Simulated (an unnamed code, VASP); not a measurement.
# Cross-check of PbC2 between VASP and the unnamed code, part 2 of 2

Wanted: the spread between two codes on one cell, functional and k mesh. The cell is invented: As first built, before any earlier steps moved the atoms (in the runner's words): it takes the CaC2 structure with some of its atoms replaced by other elements, volume scaled by an estimate. It may not be a known or stable phase. The cell is taken from a series of VASP runs on this material, whose earlier steps may have relaxed, scaled or displaced it; both programs get it as it stands.

VASP 6.6.1 and the unnamed code.

So far: The starting structure; the unnamed code: band structure, r2SCAN50 with an exact-exchange share of 0.5.

**3. VASP: band structure, r2SCAN50 with an exact-exchange share of 0.5**

Level of this step: r2SCAN50; plane waves and PAW (Pb_d, C); invented cell (VASP).

The same cell, functional, mesh and smearing now go to VASP, with its own data sets and cutoff.

Lines of VASP's logs that name or quote its potential files are left out.

The run reads the wave functions of an earlier VASP run, which isn't shown here.

Contents of INCAR:

```
SYSTEM = PbC2
PREC = Accurate
ENCUT = 520
EDIFF = 1E-06
NELM = 100
ISMEAR = 0
SIGMA = 0.02
LREAL = .FALSE.
ALGO = Normal
LHFCALC = .TRUE.
AEXX = 0.5
METAGGA = R2SCAN
LASPH = .TRUE.
PRECFOCK = Fast
HFRCUT = -1
LORBIT = 11
LWAVE = .FALSE.
LCHARG = .FALSE.
KPAR = 4
```

Contents of POSCAR:

```
PbC2
1.0
   -2.0641848795      2.0641848795      3.3773085415
    2.0641848795     -2.0641848795      3.3773085415
    2.0641848795      2.0641848795     -3.3773085415
Pb C
1 2
Direct
    0.0000000000      0.0000000000      0.0000000000
    0.5940435273      0.5940435273      0.0000000000
    0.4059564727      0.4059564727      0.0000000000
```

Contents of KPOINTS:

```
Automatic mesh
0
Gamma
5 5 5
0 0 0
```

Contents of KPOINTS_OPT:

```
Line mode
6
Line-mode
Reciprocal
  0.00000000   0.00000000   0.00000000 GAMMA
  0.00000000   0.00000000   0.50000000 X

  0.00000000   0.00000000   0.50000000 X
 -0.18677800   0.18677800   0.50000000 Y

 -0.18677800   0.18677800   0.50000000 Y
 -0.34338900   0.34338900   0.34338900 S

 -0.34338900   0.34338900   0.34338900 S
  0.00000000   0.00000000   0.00000000 GAMMA

  0.00000000   0.00000000   0.00000000 GAMMA
  0.50000000   0.50000000  -0.50000000 Z

  0.50000000   0.50000000  -0.50000000 Z
  0.34338900   0.65661100  -0.34338900 S1

  0.34338900   0.65661100  -0.34338900 S1
  0.00000000   0.50000000   0.00000000 N

  0.00000000   0.50000000   0.00000000 N
  0.25000000   0.25000000   0.25000000 P

  0.25000000   0.25000000   0.25000000 P
  0.50000000   0.50000000  -0.18677800 Y1

  0.50000000   0.50000000  -0.18677800 Y1
  0.50000000   0.50000000  -0.50000000 Z

  0.00000000   0.00000000   0.50000000 X
  0.25000000   0.25000000   0.25000000 P
```

The projector-augmented-wave data sets are Pb_d and C (PBE family, release 64).

On the command line:

```console
mpirun -np 4 vasp_std
```

Numbers of over 12 decimals in the logs are rounded to 6 here.

The program printed:

```text
[banner, memory and clock lines left out]
running    4 mpi-ranks, on    1 nodes
 distrk:  each k-point on    1 cores,    4 groups
 distr:  one band on    1 cores,    1 groups

 POSCAR found type information on POSCAR PbC
 POSCAR found :  2 types and       3 ions
|                                                                             |
|               ----> ADVICE to this user running VASP <----                  |
|                                                                             |
|     You enforced a specific xc type in the INCAR file but a different       |
|     [... a line on the potential file left out ...]
|     I HOPE YOU KNOW WHAT YOU ARE DOING!                                     |
|                                                                             |

 LDA part: xc-table for (None), standard interpolation
 found WAVECAR, reading the header
 POSCAR, INCAR and KPOINTS ok, starting setup
 FFT: planning ... GRIDC
 FFT: planning ... GRID_SOFT
 FFT: planning ... GRID
 HFRCUT set to (new)   11.976128
 reading WAVECAR
 the WAVECAR file was read successfully
 initial charge from wavefunction
 entering main loop
       N       E                     dE             d eps       ncg     rms          rms(c)
DAV:   1    -0.554233862858E+02   -0.55423E+02   -0.23773E+00   576   0.191E+01    0.142E+00
DAV:   2    -0.554794888375E+02   -0.56103E-01   -0.19829E-01   722   0.297E+00    0.102E+00
DAV:   3    -0.554795390260E+02   -0.50189E-04   -0.20121E-02   668   0.125E+00    0.602E-01
DAV:   4    -0.554780950577E+02    0.14440E-02   -0.27757E-03   681   0.680E-01    0.351E-01
DAV:   5    -0.554773941671E+02    0.70089E-03   -0.96093E-04   665   0.361E-01    0.204E-01
DAV:   6    -0.554772274743E+02    0.16669E-03   -0.51223E-04   638   0.204E-01    0.118E-01
DAV:   7    -0.554771940607E+02    0.33414E-04   -0.14196E-04   610   0.102E-01    0.679E-02
DAV:   8    -0.554771774144E+02    0.16646E-04   -0.26576E-05   631   0.524E-02    0.381E-02
DAV:   9    -0.554771708257E+02    0.65888E-05   -0.10706E-05   638   0.313E-02    0.207E-02
DAV:  10    -0.554771695050E+02    0.13206E-05   -0.42390E-06   638   0.169E-02    0.112E-02
DAV:  11    -0.554771692695E+02    0.23553E-06   -0.87877E-07   431   0.840E-03
   1 F= -.55477169E+02 E0= -.55477169E+02  d E =-.794558E-25
 Start KPOINTS_OPT (optional k-point list driver)
k-point batch [1-18\66]
       N       E                     dE             ncg
DAV:   1     0.562955809730E+03   -0.10409E+05      548
DAV:   2    -0.373529036003E+04   -0.42982E+04      603
DAV:   3    -0.419022682166E+04   -0.45494E+03      638
DAV:   4    -0.421435237803E+04   -0.24126E+02      666
DAV:   5    -0.421513407193E+04   -0.78169E+00      753
DAV:   6    -0.421516340108E+04   -0.29329E-01      730
DAV:   7    -0.421516417716E+04   -0.77608E-03      718
DAV:   8    -0.421516420591E+04   -0.28750E-04      557
DAV:   9    -0.421516420754E+04   -0.16301E-05      473
DAV:  10    -0.421516420769E+04   -0.15378E-06      494
[...]
k-point batch [55-66\66]
       N       E                     dE             ncg
DAV:   1     0.478348731465E+04   -0.84360E+04      367
DAV:   2     0.202970908391E+04   -0.27538E+04      381
DAV:   3     0.170759232611E+04   -0.32212E+03      409
DAV:   4     0.168537741949E+04   -0.22215E+02      459
DAV:   5     0.168464707406E+04   -0.73035E+00      505
DAV:   6     0.168461932513E+04   -0.27749E-01      486
DAV:   7     0.168461856341E+04   -0.76172E-03      477
DAV:   8     0.168461853856E+04   -0.24851E-04      429
DAV:   9     0.168461853753E+04   -0.10278E-05      334
DAV:  10     0.168461853747E+04   -0.61938E-07      334
```

From OUTCAR (step 3):

```text
ion  position               nearest neighbor table
   1  0.000  0.000  0.000-   2 2.74   3 2.74   2 2.99   3 2.99   2 2.99   2 2.99   2 2.99   3 2.99
                             3 2.99   3 2.99
   2  0.594  0.594  0.000-   3 1.27   1 2.74   1 2.99   1 2.99   1 2.99   1 2.99
   3  0.406  0.406  0.000-   2 1.27   1 2.74   1 2.99   1 2.99   1 2.99   1 2.99

  LATTYP: Found a body centered tetragonal cell.
 ALAT       =     4.1283697590
 C/A-ratio  =     1.6361463428

 Subroutine GETGRP returns: Found 16 space group operations
 (whereof 16 operations were pure point group operations)

The static configuration has the point symmetry D_4h.

 Found     18 irreducible k-points:

   k-points           NKPTS =     18   k-points in BZ     NKDIM =    125   number of bands    NBANDS=     15

   dimension x,y,z NGX =    36 NGY =   36 NGZ =   36
   dimension x,y,z NGXF=    72 NGYF=   72 NGZF=   72

   ENCUT  =  520.0 eV  38.22 Ry    6.18 a.u.   8.30  8.30  8.30*2*pi/ulx,y,z

   NELECT =      22.0000    total number of electrons

 k-points in reciprocal lattice and weights: Automatic mesh
   0.00000000  0.00000000  0.00000000       0.008
   0.20000000  0.00000000  0.00000000       0.064
   0.40000000  0.00000000 -0.00000000       0.064
   0.20000000  0.20000000  0.00000000       0.064
   0.40000000  0.20000000 -0.00000000       0.128
  -0.40000000  0.20000000  0.00000000       0.128
  -0.20000000  0.20000000  0.00000000       0.032
   0.40000000  0.40000000 -0.00000000       0.064
  -0.40000000  0.40000000  0.00000000       0.032
[...]
-0.40000000  0.40000000  0.40000000       0.032
  -0.40000000 -0.40000000  0.40000000       0.016

  exchange ACFDT corr.  =         0.00000000  see jH, gK, PRB 81, 115126

 average (electrostatic) potential at core
       1 -83.4133       2 -42.4148       3 -42.4148

 E-fermi :   2.1086

 k-point     1 :       0.0000    0.0000    0.0000
  band No.  band energies     occupation
    ...
      7      -6.9603      2.00000
      8      -3.1468      2.00000
      9      -0.8480      2.00000
     10      -0.8480      2.00000
     11       1.6175      2.00000
     12       9.0474      0.00000
     13       9.5363      0.00000
     14       9.5363      0.00000
     15      11.1813      0.00000

 k-point     2 :       0.2000    0.0000    0.0000
  band No.  band energies     occupation
    ...
      7      -7.2631      2.00000
      8      -3.0593      2.00000
      9      -1.0142      2.00000
     10      -0.7379      2.00000
     11       1.2146      2.00000
     12       8.3890      0.00000
     13       9.1104      0.00000
     14       9.3884      0.00000
     15      10.8057      0.00000

 k-point     3 :       0.4000    0.0000   -0.0000
  band No.  band energies     occupation
    ...
      7      -7.7279      2.00000
      8      -2.8026      2.00000
      9      -1.8637      2.00000
     10      -0.5252      2.00000
     11       1.3112      2.00000
     12       6.9468      0.00000
     13       8.3415      0.00000
     14       8.6134      0.00000
     15      11.6503      0.00000

  energy-cutoff  :      520.00
  volume of cell :       57.56
      direct lattice vectors                 reciprocal lattice vectors
    -2.064184879  2.064184879  3.377308542     0.000000000  0.242226365  0.148046882
     2.064184879 -2.064184879  3.377308542     0.242226365  0.000000000  0.148046882
     2.064184879  2.064184879 -3.377308542     0.242226365  0.242226365  0.000000000

 POSITION                                       TOTAL-FORCE (eV/Angst)
 -----------------------------------------------------------------------------------
      0.00000      0.00000      0.00000        -0.000000     -0.000000      0.000000
      0.00000      0.00000      4.01254         0.000000      0.000000     -1.753801
      0.00000      0.00000      2.74208        -0.000000     -0.000000      1.753801
 -----------------------------------------------------------------------------------
    total drift:                                0.000002      0.000001     -0.000000

  FREE ENERGIE OF THE ION-ELECTRON SYSTEM (eV)
  ---------------------------------------------------
  free  energy   TOTEN  =       -55.4771692695 eV

  energy  without entropy=      -55.4771692695  energy(sigma->0) =      -55.47716927

 total charge
# of ion       s       p       d       tot
------------------------------------------
    1        1.585   0.342   9.849  11.776
    2        0.959   1.515   0.000   2.474
    3        0.959   1.515   0.000   2.474
--------------------------------------------------
tot          3.502   3.372   9.849  16.724

[... 3 further parts left out ...]
```

Spin-orbit coupling is off here; with elements this heavy it splits and shifts levels by tenths of an eV or more.

**4. Comparison**

Known differences besides the potentials themselves: exact exchange at q = 0 is treated differently, which shows on coarse meshes; VASP keeps PBE cores, the unnamed code makes them for the functional; the cutoff is 500 eV in the unnamed code and 520 eV in VASP; VASP takes a coarser grid for exact exchange (PRECFOCK = Fast). Total energies have different zeros and are not compared.

Compared:

```
                     quantity  unnamed  VASP  difference
gap over the path points (eV)   4.569  4.576      -0.007
```

Forces (eV/Å; atoms numbered as in POSCAR):

| atom | unnamed code x, y, z | VASP x, y, z |
| --- | --- | --- |
| Pb1 | 0.000, 0.000, 0.000 | 0.000, 0.000, 0.000 |
| C2 | 0.000, 0.000, -1.936 | 0.000, 0.000, -1.754 |
| C3 | 0.000, 0.000, 1.936 | 0.000, 0.000, 1.754 |

Levels at points of the path, from each program's valence-band top (eV; 4 filled, then empty):

```csv
k (reciprocal lattice),unnamed code,VASP
0.000 0.000 0.000,-5.23 -2.91 -2.91 -0.46 6.98 7.46,-5.22 -2.92 -2.92 -0.46 6.97 7.46
0.000 0.000 0.500,-6.38 -5.61 -4.14 -1.16 5.22 8.21,-6.37 -5.60 -4.14 -1.15 5.22 8.21
-0.187 0.187 0.500,-6.98 -5.12 -2.66 -0.97 5.88 6.48,-6.98 -5.12 -2.66 -0.97 5.89 6.48
-0.343 0.343 0.343,-7.46 -3.18 -2.21 -1.89 6.48 6.70,-7.45 -3.19 -2.22 -1.88 6.48 6.71
-0.137 0.137 0.137,-5.67 -2.75 -2.60 0.00 5.64 6.10,-5.66 -2.75 -2.60 0.00 5.65 6.10
0.000 0.000 0.000,-5.23 -2.91 -2.91 -0.46 6.98 7.46,-5.22 -2.92 -2.92 -0.46 6.97 7.46
0.500 0.500 -0.500,-7.79 -3.89 -3.89 -1.55 8.63 8.65,-7.80 -3.89 -3.89 -1.54 8.63 8.65
0.343 0.657 -0.343,-7.46 -3.18 -2.21 -1.89 6.48 6.70,-7.45 -3.19 -2.22 -1.88 6.48 6.71
0.000 0.500 0.000,-4.76 -4.19 -2.55 -0.66 4.57 6.08,-4.76 -4.18 -2.55 -0.67 4.58 6.08
0.250 0.250 0.250,-4.95 -4.95 -4.03 -3.59 6.70 6.70,-4.95 -4.95 -4.03 -3.58 6.70 6.70
```

The forces differ by 86 meV/Å r.m.s., which is 10.4 % of the r.m.s. force of 0.83 eV/Å (both taken over all components). Among the levels compared at these points, filled levels agree within 10 meV and empty ones within 7 meV.

**5. Further runs**

Further runs change the set-up of one program: the unnamed code's method, potentials or start, or VASP's data sets, cutoff or form of LDA. The table gives the unnamed code less VASP for each quantity, since a change that brings one quantity closer may part another.

```
                                        run  r.m.s. force difference (meV/Å)  gap over the path points (eV)
                                   as above                               86                        -0.0070
                       cores kept as stored                              109                        -0.0043
   unnamed's larger PAW set (cutoff 800 eV)                               82                        -0.0042
norm-conserving potentials (cutoff 1200 eV)                               72                          -0.19
```

Wall times of the further runs, in the table's order: the unnamed code 35 s, the unnamed code 2.8 min and the unnamed code 2.1 min, on 4 threads of Intel Xeon Platinum 8488C (Sapphire Rapids), shared host.

**6. Results**

```yaml
r_m_s_force_difference_band_structure_r2scan50_with_an_exact_exchange_share_of_0p5: 10 % of the r.m.s. force
```

**Reading.** The r.m.s. force difference is 10 % of the r.m.s. force (band structure, r2SCAN50 with an exact-exchange share of 0.5), beyond the 3 % picked in this series as the mark of a large difference. Band structure, r2SCAN50 with an exact-exchange share of 0.5, cores kept as stored: r.m.s. force difference goes from 86 to 109 meV/Å; the difference in gap over the path points goes from -0.0070 to -0.0043 eV. Band structure, r2SCAN50 with an exact-exchange share of 0.5, the unnamed code's larger PAW set (cutoff 800 eV): the difference in gap over the path points goes from -0.0070 to -0.0042 eV. Band structure, r2SCAN50 with an exact-exchange share of 0.5, norm-conserving potentials (cutoff 1200 eV): the difference in gap over the path points goes from -0.0070 to -0.19 eV. How closely two codes agree says nothing of how well the functional describes the real material.

[Lines on the potential files, build, host, timing and source positions are cut from VASP's logs without a mark.]

[Logs are printed without paths, hosts, clocks, repeated set-up lines and the standing remarks that a program may print on its own settings, such as how far it seeks lower states.]

[Hosts, paths, dates, database ids (printed as entryN), source tags and the programs' standing remarks are cut or masked in the printed files.]
